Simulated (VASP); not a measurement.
## CrSBr: the band gap up a ladder of functionals

How does the gap of CrSBr depend on the functional? The levels: LDA, PBEsol, r2SCAN, TB-mBJ, LAK, AM05, HSE06, r2SCANh, r2SCAN0 and PBEsol + SOC. The start is a computed cell from the Materials Project.

Program: VASP 6.6.1. Level of theory: PBEsol, DFT+U (Cr d 4 eV), spin-polarised from a ferromagnetic start; plane waves and PAW (Cr_pv, S, Br), in the first sound run; inputs show where later runs differ. Results are calculated unless marked as measured.

## (1) The starting structure

It takes space group Pmmn (No. 59, orthorhombic). Conventional cell: a = 3.540 Å, b = 4.755 Å, c = 8.394 Å, α = 90.00°, β = 90.00°, γ = 90.00°. Nearest to Cr lie 4 S at 2.39 to 2.42 Å and 2 Br at 2.51 Å. Nearest to S lie 4 Cr at 2.39 to 2.42 Å. Nearest to Br lie 2 Cr at 2.51 Å. Farther neighbours and most contacts between anions are not listed.

Structure file:

```cif
data_structure
_symmetry_space_group_name_H-M 'Pmmn:1'
_symmetry_Int_Tables_number 59
_cell_length_a 3.5405
_cell_length_b 4.7555
_cell_length_c 8.3940
_cell_angle_alpha 90.000
_cell_angle_beta 90.000
_cell_angle_gamma 90.000
_cell_volume 141.33
loop_
_atom_site_label
_atom_site_type_symbol
_atom_site_symmetry_multiplicity
_atom_site_Wyckoff_symbol
_atom_site_fract_x
_atom_site_fract_y
_atom_site_fract_z
_atom_site_occupancy
Cr1 Cr 2 b 0.50000 0.00000 0.87874 1
S1 S 2 a 0.50000 0.50000 0.92950 1
Br1 Br 2 a 0.00000 0.00000 0.66596 1
```

## (2) Magnetic order: ferromagnetic

The properties of a magnet depend on its order, so a few collinear patterns are compared first on the cell as listed, beginning with all moments parallel. PBEsol restores the gradient expansion of exchange and is tuned for the cells of solids. A Hubbard U penalises fractional filling of the localised shell, which semilocal functionals favour.

The input, INCAR:

```
SYSTEM = CrSBr
PREC = Accurate
ENCUT = 400
EDIFF = 1E-06
NELM = 100
ISMEAR = -1
SIGMA = 0.05
LREAL = .FALSE.
ALGO = Normal
GGA = PS
NBANDS = 38
ISPIN = 2
MAGMOM = 3 3 0 0 0 0
LDAU = .TRUE.
LDAUTYPE = 2
LDAUL = 2 -1 -1
LDAUU = 4 0 0
LDAUJ = 0 0 0
LDAUPRINT = 1
LASPH = .TRUE.
LMAXMIX = 4
LORBIT = 11
LWAVE = .FALSE.
LCHARG = .FALSE.
KPAR = 8
ISIF = 2
```

The input, POSCAR:

```
CrSBr
1.0
    3.5404561400      0.0000000000      0.0000000000
    0.0000000000      4.7554718500      0.0000000000
    0.0000000000      0.0000000000      8.3940423500
Cr S Br
2 2 2
Direct
    0.5000000000      0.0000000000      0.8787434000
    0.0000000000      0.5000000000      0.1212566000
    0.5000000000      0.5000000000      0.9295014300
    0.0000000000      0.0000000000      0.0704985700
    0.0000000000      0.0000000000      0.6659578600
    0.5000000000      0.5000000000      0.3340421400
```

The input, KPOINTS:

```
Automatic mesh
0
Gamma
6 5 3
0 0 0
```

Potentials, in the order of the species: Cr_pv, S and Br (PBE family, release 64).

Started as:

```bash
> mpirun -np 8 vasp_std
```

Numbers of over 12 decimals in the logs are rounded to 6 here.

The log of the run:

```text
[banner, memory and clock lines left out]
running    8 mpi-ranks, on    1 nodes
 distrk:  each k-point on    1 cores,    8 groups
 distr:  one band on    1 cores,    1 groups

 POSCAR found type information on POSCAR CrS Br
 POSCAR found :  3 types and       6 ions
|                                                                             |
|           W    W    AA    RRRRR   N    N  II  N    N   GGGG   !!!           |
|           W    W   A  A   R    R  NN   N  II  NN   N  G    G  !!!           |
|           W    W  A    A  R    R  N N  N  II  N N  N  G       !!!           |
|           W WW W  AAAAAA  RRRRR   N  N N  II  N  N N  G  GGG   !            |
|           WW  WW  A    A  R   R   N   NN  II  N   NN  G    G                |
|           W    W  A    A  R    R  N    N  II  N    N   GGGG   !!!           |
|                                                                             |
|     For optimal performance we recommend to set                             |
|       NCORE = 2 up to number-of-cores-per-socket                            |
|     NCORE specifies how many cores store one orbital (NPAR=cpu/NCORE).      |
|     This setting can greatly improve the performance of VASP for DFT.       |
|     The default, NCORE=1 might be grossly inefficient on modern             |
|     multi-core architectures or massively parallel machines. Do your        |
|     Unfortunately you need to use the default for GW and RPA                |
|     calculations (for HF NCORE is supported but not extensively tested      |
|     yet).                                                                   |
|                                                                             |

|                                                                             |
|               ----> ADVICE to this user running VASP <----                  |
|                                                                             |
|     You enforced a specific xc type in the INCAR file but a different       |
|     [... a line on the potential file left out ...]
|     I HOPE YOU KNOW WHAT YOU ARE DOING!                                     |
|                                                                             |

 LDA part: xc-table for (Slater+PW92), standard interpolation
 POSCAR, INCAR and KPOINTS ok, starting setup
 FFT: planning ... GRIDC
 FFT: planning ... GRID_SOFT
 FFT: planning ... GRID
 WAVECAR not read
 entering main loop
       N       E                     dE             d eps       ncg     rms          rms(c)
DAV:   1     0.410853493442E+03    0.41085E+03   -0.21908E+04  4040   0.101E+03
DAV:   2     0.531773949750E+00   -0.41032E+03   -0.39096E+03  4122   0.296E+02
DAV:   3    -0.327416922757E+02   -0.33273E+02   -0.32851E+02  4332   0.877E+01
DAV:   4    -0.334725104294E+02   -0.73082E+00   -0.72959E+00  4300   0.135E+01
DAV:   5    -0.334934652009E+02   -0.20955E-01   -0.20953E-01  5298   0.209E+00    0.196E+01
DAV:   6    -0.330884043490E+02    0.40506E+00   -0.36210E+01  4226   0.458E+01    0.188E+01
DAV:   7    -0.323158141063E+02    0.77259E+00   -0.90235E+00  4138   0.289E+01    0.780E+00
DAV:   8    -0.324442733818E+02   -0.12846E+00   -0.74921E-01  4200   0.360E+00    0.408E+00
DAV:   9    -0.324599394214E+02   -0.15666E-01   -0.12319E-01  4648   0.332E+00    0.908E-01
DAV:  10    -0.324667421630E+02   -0.68027E-02   -0.36393E-02  4292   0.105E+00    0.345E-01
DAV:  11    -0.324676461144E+02   -0.90395E-03   -0.16423E-03  4730   0.235E-01    0.169E-01
DAV:  12    -0.324678364432E+02   -0.19033E-03   -0.41287E-04  4646   0.122E-01    0.884E-02
DAV:  13    -0.324678899881E+02   -0.53545E-04   -0.13191E-04  4568   0.843E-02    0.386E-02
DAV:  14    -0.324679127621E+02   -0.22774E-04   -0.31367E-05  4432   0.315E-02    0.199E-02
DAV:  15    -0.324679178103E+02   -0.50482E-05   -0.62990E-06  4234   0.120E-02    0.105E-02
DAV:  16    -0.324679196094E+02   -0.17991E-05   -0.18102E-06  3152   0.746E-03    0.423E-03
DAV:  17    -0.324679201972E+02   -0.58778E-06   -0.68362E-07  2780   0.553E-03
   1 F= -.32467920E+02 E0= -.32467913E+02  d E =-.152676E-04  mag=     6.0000
```

The job ended after 14 s (8 MPI ranks of Intel Xeon 6975P-C (Granite Rapids), shared host; peak memory 2.7 GiB; 1.8 min of CPU time).

Lines that name or quote the potential files are left out of all logs, and their timing lines are given in words.

OUTCAR, selected parts (step 2):

```text
ion  position               nearest neighbor table
   1  0.500  0.000  0.879-   4 2.39   4 2.39   3 2.42   3 2.42   5 2.51   5 2.51
   2  0.000  0.500  0.121-   3 2.39   3 2.39   4 2.42   4 2.42   6 2.51   6 2.51
   3  0.500  0.500  0.930-   2 2.39   2 2.39   1 2.42   1 2.42
   4  0.000  0.000  0.070-   1 2.39   1 2.39   2 2.42   2 2.42
   5  0.000  0.000  0.666-   1 2.51   1 2.51
   6  0.500  0.500  0.334-   2 2.51   2 2.51

  LATTYP: Found a simple orthorhombic cell.
 ALAT       =     3.5404561400
 B/A-ratio  =     1.3431805570
 C/A-ratio  =     2.3708929070

 Subroutine GETGRP returns: Found  8 space group operations
 (whereof  4 operations were pure point group operations)

The static configuration has the point symmetry C_2v.
 The point group associated with its full space group is D_2h.

 Found     24 irreducible k-points:

   k-points           NKPTS =     24   k-points in BZ     NKDIM =     24   number of bands    NBANDS=     38

   dimension x,y,z NGX =    24 NGY =   32 NGZ =   56
   dimension x,y,z NGXF=    48 NGYF=   64 NGZF=  112

   ENCUT  =  400.0 eV  29.40 Ry    5.42 a.u.   5.77  7.75 13.69*2*pi/ulx,y,z

   NELECT =      50.0000    total number of electrons

 k-points in reciprocal lattice and weights: Automatic mesh
   0.00000000  0.00000000  0.00000000       0.011
   0.16666667  0.00000000  0.00000000       0.022
   0.33333333  0.00000000  0.00000000       0.022
   0.50000000  0.00000000  0.00000000       0.011
   0.00000000  0.20000000  0.00000000       0.022
   0.16666667  0.20000000  0.00000000       0.044
   0.33333333  0.20000000  0.00000000       0.044
   0.50000000  0.20000000  0.00000000       0.022
   0.00000000  0.40000000  0.00000000       0.022
[...]
0.33333333  0.40000000  0.33333333       0.089
   0.50000000  0.40000000  0.33333333       0.044

atom =   1  type =  1  l = 2

 onsite density matrix

spin component  1

  0.9200  0.0000  0.0000  0.0000  0.0000
  0.0000  0.9165  0.0000  0.0000  0.0000
  0.0000  0.0000  0.7828  0.0000 -0.2346
  0.0000  0.0000  0.0000  0.4274  0.0000
  0.0000  0.0000 -0.2346  0.0000  0.5209

spin component  2

  0.0334  0.0000  0.0000  0.0000  0.0000
  0.0000  0.0345  0.0000  0.0000  0.0000
  0.0000  0.0000  0.0657  0.0000  0.0615
  0.0000  0.0000  0.0000  0.1874  0.0000
  0.0000  0.0000  0.0615  0.0000  0.1463

 occupancies and eigenvectors

  o =  0.0325  v =  0.0000  0.0000  0.0000  0.0000  0.0000  0.0000  0.0000  0.8798 -0.0000 -0.4753      0.0000  0.0000  0.0000  0.0000  0.0000  0.0000  0.0000  0.0000  0.0000  0.0000
  o =  0.0334  v =  0.0000  0.0000  0.0000  0.0000  0.0000  1.0000  0.0000  0.0000  0.0000  0.0000      0.0000  0.0000  0.0000  0.0000  0.0000  0.0000  0.0000  0.0000  0.0000  0.0000
  o =  0.0345  v =  0.0000  0.0000  0.0000  0.0000  0.0000  0.0000  1.0000  0.0000  0.0000  0.0000      0.0000  0.0000  0.0000  0.0000  0.0000  0.0000  0.0000  0.0000  0.0000  0.0000
  o =  0.1796  v =  0.0000  0.0000  0.0000  0.0000  0.0000  0.0000  0.0000  0.4753  0.0000  0.8798      0.0000  0.0000  0.0000  0.0000  0.0000  0.0000  0.0000  0.0000  0.0000  0.0000
  o =  0.1874  v =  0.0000  0.0000  0.0000  0.0000  0.0000  0.0000  0.0000  0.0000 -1.0000  0.0000      0.0000  0.0000  0.0000  0.0000  0.0000  0.0000  0.0000  0.0000  0.0000  0.0000
  o =  0.3832  v =  0.0000  0.0000 -0.5062  0.0000 -0.8624  0.0000  0.0000  0.0000  0.0000  0.0000      0.0000  0.0000  0.0000  0.0000  0.0000  0.0000  0.0000  0.0000  0.0000  0.0000
  o =  0.4274  v =  0.0000  0.0000  0.0000  1.0000  0.0000  0.0000  0.0000  0.0000  0.0000  0.0000      0.0000  0.0000  0.0000  0.0000  0.0000  0.0000  0.0000  0.0000  0.0000  0.0000
  o =  0.9165  v =  0.0000  1.0000  0.0000  0.0000  0.0000  0.0000  0.0000  0.0000  0.0000  0.0000      0.0000  0.0000  0.0000  0.0000  0.0000  0.0000  0.0000  0.0000  0.0000  0.0000
  o =  0.9200  v =  1.0000  0.0000  0.0000  0.0000  0.0000  0.0000  0.0000  0.0000  0.0000  0.0000      0.0000  0.0000  0.0000  0.0000  0.0000  0.0000  0.0000  0.0000  0.0000  0.0000
  o =  0.9205  v =  0.0000  0.0000 -0.8624  0.0000  0.5062  0.0000  0.0000  0.0000  0.0000  0.0000      0.0000  0.0000  0.0000  0.0000  0.0000  0.0000  0.0000  0.0000  0.0000  0.0000

atom =   2  type =  1  l = 2

 onsite density matrix

spin component  1

spin component  2

 occupancies and eigenvectors

  o =  0.0325  v =  0.0000  0.0000  0.0000  0.0000  0.0000  0.0000  0.0000 -0.8798  0.0000  0.4753      0.0000  0.0000  0.0000  0.0000  0.0000  0.0000  0.0000  0.0000  0.0000  0.0000
  o =  0.0334  v =  0.0000  0.0000  0.0000  0.0000  0.0000  1.0000  0.0000  0.0000  0.0000  0.0000      0.0000  0.0000  0.0000  0.0000  0.0000  0.0000  0.0000  0.0000  0.0000  0.0000
  o =  0.0345  v =  0.0000  0.0000  0.0000  0.0000  0.0000  0.0000  1.0000  0.0000  0.0000  0.0000      0.0000  0.0000  0.0000  0.0000  0.0000  0.0000  0.0000  0.0000  0.0000  0.0000
  o =  0.1796  v =  0.0000  0.0000  0.0000  0.0000  0.0000  0.0000  0.0000 -0.4753  0.0000 -0.8798      0.0000  0.0000  0.0000  0.0000  0.0000  0.0000  0.0000  0.0000  0.0000  0.0000
  o =  0.1874  v =  0.0000  0.0000  0.0000  0.0000  0.0000  0.0000  0.0000  0.0000 -1.0000  0.0000      0.0000  0.0000  0.0000  0.0000  0.0000  0.0000  0.0000  0.0000  0.0000  0.0000
  o =  0.3832  v =  0.0000  0.0000 -0.5062  0.0000 -0.8624  0.0000  0.0000  0.0000  0.0000  0.0000      0.0000  0.0000  0.0000  0.0000  0.0000  0.0000  0.0000  0.0000  0.0000  0.0000
  o =  0.4274  v =  0.0000  0.0000  0.0000  1.0000  0.0000  0.0000  0.0000  0.0000  0.0000  0.0000      0.0000  0.0000  0.0000  0.0000  0.0000  0.0000  0.0000  0.0000  0.0000  0.0000
  o =  0.9165  v =  0.0000  1.0000  0.0000  0.0000  0.0000  0.0000  0.0000  0.0000  0.0000  0.0000      0.0000  0.0000  0.0000  0.0000  0.0000  0.0000  0.0000  0.0000  0.0000  0.0000
  o =  0.9200  v =  1.0000  0.0000  0.0000  0.0000  0.0000  0.0000  0.0000  0.0000  0.0000  0.0000      0.0000  0.0000  0.0000  0.0000  0.0000  0.0000  0.0000  0.0000  0.0000  0.0000
  o =  0.9205  v =  0.0000  0.0000 -0.8624  0.0000  0.5062  0.0000  0.0000  0.0000  0.0000  0.0000      0.0000  0.0000  0.0000  0.0000  0.0000  0.0000  0.0000  0.0000  0.0000  0.0000

 average (electrostatic) potential at core
       1 -73.5814       2 -73.5814       3 -88.3619       4 -88.3619       5 -62.3684
       6 -62.3684

 E-fermi :   2.8038

 spin component 1
 k-point     1 :       0.0000    0.0000    0.0000
  band No.  band energies     occupation
    ...
     24       0.9657      1.00000
     25       1.7628      1.00000
     26       1.8160      1.00000
     27       2.2439      0.99999
     28       2.4400      0.99931
     29       3.3593      0.00001
     30       3.3842      0.00001
     31       4.6593      0.00000
     32       4.8138      0.00000
     33       7.5558      0.00000
    ...

 k-point     2 :       0.1667    0.0000    0.0000
  band No.  band energies     occupation
    ...
     24       0.8845      1.00000
     25       1.6621      1.00000
     26       1.7374      1.00000
     27       1.7541      1.00000
     28       2.3634      0.99985
     29       3.3832      0.00001
     30       3.4132      0.00001
     31       4.2337      0.00000
     32       4.3585      0.00000
     33       8.1167      0.00000
    ...

 k-point     3 :       0.3333    0.0000    0.0000
  band No.  band energies     occupation
    ...
     24       0.7986      1.00000
     25       1.1756      1.00000
     26       1.2132      1.00000
     27       1.5761      1.00000
     28       2.0954      1.00000
     29       3.2844      0.00007
     30       3.3362      0.00002
     31       4.2656      0.00000
     32       4.4798      0.00000
     33       8.0689      0.00000
    ...

 k-point     4 :       0.5000    0.0000    0.0000
  band No.  band energies     occupation
    ...
     24       0.6639      1.00000
     25       0.9825      1.00000
     26       0.9825      1.00000
     27       1.6449      1.00000
     28       1.6449      1.00000
     29       3.2596      0.00011
     30       3.2596      0.00011
     31       4.6055      0.00000
     32       4.6055      0.00000
     33       7.9056      0.00000
    ...

 k-point     5 :       0.0000    0.2000    0.0000
  band No.  band energies     occupation
    ...
     24       0.9654      1.00000
     25       1.4724      1.00000
     26       1.5576      1.00000
     27       1.9230      1.00000
     28       2.1712      1.00000
     29       3.8563      0.00000
     30       4.6069      0.00000
     31       4.7070      0.00000
     32       4.8578      0.00000
     33       8.0393      0.00000
    ...

 k-point     6 :       0.1667    0.2000    0.0000
  band No.  band energies     occupation
    ...
     24       0.8894      1.00000
     25       1.4008      1.00000
     26       1.4226      1.00000
     27       1.8447      1.00000
     28       1.9742      1.00000
     29       3.8411      0.00000
     30       4.2916      0.00000
     31       4.3795      0.00000
     32       4.7069      0.00000
     33       8.1180      0.00000
    ...

  Total        0.1365042      0.4005341      0.3307080      0.0000000      0.0000000      0.0000000
  in kB        1.5475065      4.5407342      3.7491365      0.0000000      0.0000000      0.0000000
  external PRESSURE =       3.2791257 kB  Pullay stress =       0.0000000 kB

  energy-cutoff  :      400.00
  volume of cell :      141.33
      direct lattice vectors                 reciprocal lattice vectors
     3.540456140  0.000000000  0.000000000     0.282449481  0.000000000  0.000000000
     0.000000000  4.755471850  0.000000000     0.000000000  0.210284075  0.000000000
     0.000000000  0.000000000  8.394042350     0.000000000  0.000000000  0.119132113

 POSITION                                       TOTAL-FORCE (eV/Angst)
 -----------------------------------------------------------------------------------
      1.77023      0.00000      7.37621         0.000000      0.000000     -0.162622
      0.00000      2.37774      1.01783         0.000000      0.000000      0.162622
      1.77023      2.37774      7.80227         0.000000      0.000000     -0.152906
      0.00000      0.00000      0.59177         0.000000      0.000000      0.152906
      0.00000      0.00000      5.59008         0.000000      0.000000     -0.021197
      1.77023      2.37774      2.80396         0.000000      0.000000      0.021197
 -----------------------------------------------------------------------------------
    total drift:                                0.000000      0.000000      0.000000

  FREE ENERGIE OF THE ION-ELECTRON SYSTEM (eV)
  ---------------------------------------------------
  free  energy   TOTEN  =       -32.4679201972 eV

  energy  without entropy=      -32.4679049296  energy(sigma->0) =      -32.46791256

 total charge
# of ion       s       p       d       tot
------------------------------------------
    1        0.280   6.278   4.010  10.568
    2        0.280   6.278   4.010  10.568
    3        1.324   2.414   0.000   3.739
    4        1.324   2.414   0.000   3.739
    5        1.606   3.235   0.019   4.860
    6        1.606   3.235   0.019   4.860
--------------------------------------------------
tot          6.421  23.855   8.058  38.334

 magnetization (x)
# of ion       s       p       d       tot
------------------------------------------
    1        0.036   0.037   3.092   3.165
    2        0.036   0.037   3.092   3.165
    3       -0.013  -0.183   0.000  -0.197
    4       -0.013  -0.183   0.000  -0.197
    5       -0.001  -0.060   0.004  -0.057
    6       -0.001  -0.060   0.004  -0.057
--------------------------------------------------
tot          0.043  -0.413   6.192   5.822

[... 6 further parts left out ...]
```

The gap is read on the k-mesh alone, so it is an upper bound where the band edges lie off the mesh. The PAW data sets were made with PBE, which is usual practice but a small mismatch for other functionals.

A gap read on the k-mesh alone can miss the band edges.

Numbers from this step:

```yaml
scf_cycles: 17
electrons: 50
bands: 38
irreducible_k_points: 24
symmetry_operations: 8
free_energy_toten: -32.47 eV
fermi_energy: 2.804 eV
pressure: 0.3279 GPa
moment_of_the_cell_from_the_last_line_of_the_log: 6 μB
metallic: no
valence_top_at_k: 0, 0, 0
conduction_bottom_at_k: 0.5, 0, 0
least_direct_gap_at_k: 0, 0, 0
gap_on_the_k_mesh: 0.8196 eV
least_direct_gap_on_the_k_mesh: 0.9193 eV
```

Spin moment in the PAW sphere by atom:

```tsv
atom	spin moment in the PAW sphere (μB)
Cr1	3.17
Cr2	3.17
S3	-0.20
S4	-0.20
Br5	-0.06
Br6	-0.06
```

Force by atom:

```tsv
atom	x (eV/Å)	y (eV/Å)	z (eV/Å)	size
Cr1	0.000	0.000	-0.163	0.163
Cr2	0.000	0.000	0.163	0.163
S3	0.000	0.000	-0.153	0.153
S4	0.000	0.000	0.153	0.153
Br5	0.000	0.000	-0.021	0.021
Br6	0.000	0.000	0.021	0.021
```

The run ends ferromagnetic with a largest moment of 3.17 μB, and the mesh shows a gap of 0.82 eV.

[end of part 1 of 11]

[Lines on the potential files, build, host, timing and source positions are cut from VASP's logs without a mark.]

[Logs are printed without paths, hosts, clocks, repeated set-up lines and the standing remarks that a program may print on its own settings, such as how far it seeks lower states.]

[Hosts, paths, dates, database ids (printed as entryN), source tags and the programs' standing remarks are cut or masked in the printed files.]

[A measured line is paired with the nearest computed mode of its activity, which favours agreement.]

[In band tables of VASP the shares of atoms and orbitals are scaled to a sum of 1 inside the atoms' spheres.]
